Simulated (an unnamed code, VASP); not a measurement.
# GaAs in two plane-wave programs, part 2 of 2

One calculation is typed for both programs; each brings its own data sets and cutoff. How far apart do they land? The cell is taken from a series of VASP runs on this material, whose earlier steps may have relaxed, scaled or displaced it; both programs get it as it stands.

VASP 6.6.1 and the unnamed code.

So far. Step 4 (Side by side): The walks stopped with 0.00 GPa left in the unnamed code and 0.01 GPa in VASP; each walk ends within a tolerance, so the volume difference is uncertain by about these residues over the bulk modulus, most in soft cells.

### 5. VASP: zone-centre phonons, r2SCAN

Level of this step: r2SCAN; plane waves and PAW (As, Ga_d) (VASP).

Second derivatives magnify differences that forces hide, and they need a tight electronic threshold. The cell compared in this pair holds 45.51 Å³, against 44.13 Å³ for the pair before.

Input file INCAR:

```
SYSTEM = GaAs
PREC = Accurate
ENCUT = 450
EDIFF = 1E-08
NELM = 100
ISMEAR = 0
SIGMA = 0.03
LREAL = .FALSE.
ALGO = Normal
METAGGA = R2SCAN
LASPH = .TRUE.
NBANDS = 15
LORBIT = 11
LWAVE = .FALSE.
LCHARG = .FALSE.
KPAR = 8
IBRION = 6
NFREE = 2
POTIM = 0.015
NSW = 1
ISIF = 2
```

Input file POSCAR:

```
GaAs
1.0
    0.0000000000      2.8337141355      2.8337141355
    2.8337141355      0.0000000000      2.8337141355
    2.8337141355      2.8337141355      0.0000000000
As Ga
1 1
Direct
    0.7500000000      0.7500000000      0.7500000000
    0.0000000000      0.0000000000      0.0000000000
```

Input file KPOINTS:

```
Automatic mesh
0
Gamma
10 10 10
0 0 0
```

The projector-augmented-wave data sets are As and Ga_d (PBE family, release 64).

Launch:

```
$ mpirun -np 8 vasp_std
```

Numbers of over 12 decimals in the logs are rounded to 6 here.

Output:

```text
[banner, memory and clock lines left out]
running    8 mpi-ranks, on    1 nodes
[...]
[... a notice as in an earlier step ...]

|                                                                             |
|               ----> ADVICE to this user running VASP <----                  |
|                                                                             |
|     You enforced a specific xc type in the INCAR file but a different       |
|     [... a line on the potential file left out ...]
|     I HOPE YOU KNOW WHAT YOU ARE DOING!                                     |
|                                                                             |

 LDA part: xc-table for (None), standard interpolation
 POSCAR, INCAR and KPOINTS ok, starting setup
[...]
entering main loop
       N       E                     dE             d eps       ncg     rms          rms(c)
DAV:   1     0.612046527555E+02    0.61205E+02   -0.86926E+03  1433   0.158E+03
DAV:   2    -0.228381809322E+02   -0.84043E+02   -0.80767E+02  1550   0.305E+02
DAV:   3    -0.290450725728E+02   -0.62069E+01   -0.61840E+01  1683   0.692E+01
DAV:   4    -0.291363847587E+02   -0.91312E-01   -0.91296E-01  1728   0.925E+00
[...]
DAV:  14    -0.270555728690E+02   -0.33000E-06   -0.93173E-09  1321   0.159E-03    0.806E-05
DAV:  15    -0.270555728049E+02    0.64087E-07   -0.70417E-10  1013   0.331E-04    0.384E-05
DAV:  16    -0.270555727955E+02    0.94169E-08   -0.21484E-10   964   0.213E-04
   1 F= -.27055573E+02 E0= -.27055573E+02  d E =-.978998E-22
[... from here on, the cycles between the ionic steps are left out ...]
   2 F= -.27054512E+02 E0= -.27054512E+02  d E =-.121814E-13
   3 F= -.27054509E+02 E0= -.27054509E+02  d E =-.483234E-15
   4 F= -.27054404E+02 E0= -.27054404E+02  d E =-.535993E-15
   5 F= -.27054406E+02 E0= -.27054406E+02  d E =-.583593E-14
 Finite differences progress:
  Degree of freedom:   2/  2
  Displacement:        2/  2
  Total:               4/  4
```

Parts of OUTCAR (step 5):

```text
  Total       -0.0034447      0.0044697      0.0044697      0.0000000      0.1005603      0.0000000
  in kB       -0.1212741      0.1573573      0.1573573      0.0000000      3.5402932      0.0000000
  external PRESSURE =       0.0644801 kB  Pullay stress =       0.0000000 kB

 POSITION                                       TOTAL-FORCE (eV/Angst)
 -----------------------------------------------------------------------------------
      4.25057      4.25057      4.25057        -0.147185      0.000000      0.000000
     -0.01500      0.00000      0.00000         0.147185      0.000000      0.000000
 -----------------------------------------------------------------------------------
    total drift:                                0.013699      0.000011      0.000013

  FREE ENERGIE OF THE ION-ELECTRON SYSTEM (eV)
  ---------------------------------------------------
  free  energy   TOTEN  =       -27.0544058801 eV

  energy  without entropy=      -27.0544058801  energy(sigma->0) =      -27.05440588

[... 1 part as in an earlier step ...]

[... 2 further parts left out ...]
[key lines of the parts left out:]
E-fermi :   3.7965
```

The last energy, forces, stress and levels in OUTCAR belong to the last displaced cell, not to the cell of POSCAR.

### 6. The unnamed code: zone-centre phonons, r2SCAN

The same cell, functional, mesh and smearing now go to the unnamed code, which takes its cutoff from its data sets.

The cell is taken from a series of VASP runs on this material, whose earlier steps may have relaxed, scaled or displaced it; both programs get it as it stands.

Input file input.yaml:

```yaml
crystal:
  lattice:
    - [0.0, 2.8337141355, 2.8337141355]
    - [2.8337141355, 0.0, 2.8337141355]
    - [2.8337141355, 2.8337141355, 0.0]
  atoms:
    - { symbol: As, position: [0.75, 0.75, 0.75] }
    - { symbol: Ga, position: [0.0, 0.0, 0.0] }
hamiltonian:
  xc: r2scan
  pseudopotentials: { kind: paw }
kpoints:
  mp_grid: { grid: [10, 10, 10] }
scf:
  occupations: { method: gaussian, width: 0.03 }
phonons:
  method: dfpt
  qpoints: [[0, 0, 0]]
```

Launch:

```
$ dft run input.yaml --threads 4 --pin off --max-ram 9216MiB --backend cpu --events-out ev --progress --plain --runs-dir out
```

Output:

```text
[...]
Crystal: 2 atoms, lattice volume = 45.509 Å³
Basis set: ecut = 500 eV, 1139 PW (Γ), exchange–correlation on 150×150×150 points (125 copies of the dense FFT grid, shifted against one another)
Bands: 18, of which v1, the nominal top of the filled ones, is band 14 counted from 1 (13 counted from 0)
Symmetry: 24 space group operations
k-points: 171 of 1000 (irreducible under 4 space group operations, time reversal used)
[...]
ASR residual per site (eV/Å²): 7.27e-6 4.10e-5
  Γ frequencies (cm⁻¹): 0.00 0.00 0.00 265.03 265.03 265.03
  non-analytic LO–TO correction: not included (Born effective charges unavailable; polar crystals: no LO–TO splitting at Γ)
--- Phonons (arbitrary-q DFPT): 1 explicit q-point ---
  q = [0, 0, 0] (of the zone-centre solve; hermiticity 5.13e-6, symmetrization 4.57e-13): -0.00 -0.00 0.00 265.03 265.03 265.03
  sum rule: each row above includes the acoustic sum rule's correction from the zone centre's row sums; it moved no ω² by more than (0.40 cm⁻¹)²
[key lines of the parts left out:]
SCF converged after 9 iterations
Free energy (F): -8655.757312 eV
Fermi energy:    8.316966 eV
```

Wall time 37 s (4 threads of Arm Neoverse V1, shared host); peak memory 1.4 GiB; 2.4 min of CPU time.

### 7. Differences

What differs besides the data sets and the points named for the pairs above, as far as they apply: VASP keeps PBE cores, the unnamed code makes them for the functional; the cutoff is 500 eV in the unnamed code and 450 eV in VASP; VASP uses finite displacements, the unnamed code perturbation theory. Total energies have different zeros and are not compared.

Both answers:

```
                  quantity  unnamed  VASP  difference
optical mode 1 to 3 (cm⁻¹)   265.0  269.0     -1.47 %
```

Modes are paired by rising frequency and degeneracy, not by their patterns, so a pair may still set unlike modes beside each other.

### 8. Further runs

Further runs change the set-up of one program: the unnamed code's method, potentials or start, or VASP's data sets, cutoff or form of LDA. The table gives the unnamed code less VASP for each quantity, since a change that brings one quantity closer may part another.

```
                              run  optical mode 1 to 3 (%)
                         as above                     -1.5
The unnamed code's all-electron LAPW method                     -1.4
```

The further unnamed-code run took 84 s on 4 threads of Arm Neoverse V1, shared host.

### 9. Outcome

```
difference in volume (relaxation of cell and atoms, LDA)                                                             : -0.32 %
r.m.s. difference of the optical zone-centre modes, each program's sorted by frequency (zone-centre phonons, r2SCAN) : 3.9 cm⁻¹
difference in optical mode 1 to 3 (zone-centre phonons, r2SCAN)                                                      : -1.5 %
```

What this shows: The difference in volume is -0.32 % (relaxation of cell and atoms, LDA), within the 1.2 % picked in this series as the mark of a large difference, as far as the stopping tolerances let one tell. Among the rows given in per cent, the largest difference of the zone-centre phonons, r2SCAN pair is in optical mode 1 to 3, -1.5 %. For zone-centre phonons, r2SCAN, no further run moves any of the tabulated differences by more than a quarter of its size. How closely two codes agree says nothing of how well the functional describes the real material.

[Lines on the potential files, build, host, timing and source positions are cut from VASP's logs without a mark.]

[Logs are printed without paths, hosts, clocks, repeated set-up lines and the standing remarks that a program may print on its own settings, such as how far it seeks lower states.]

[Hosts, paths, dates, database ids (printed as entryN), source tags and the programs' standing remarks are cut or masked in the printed files.]
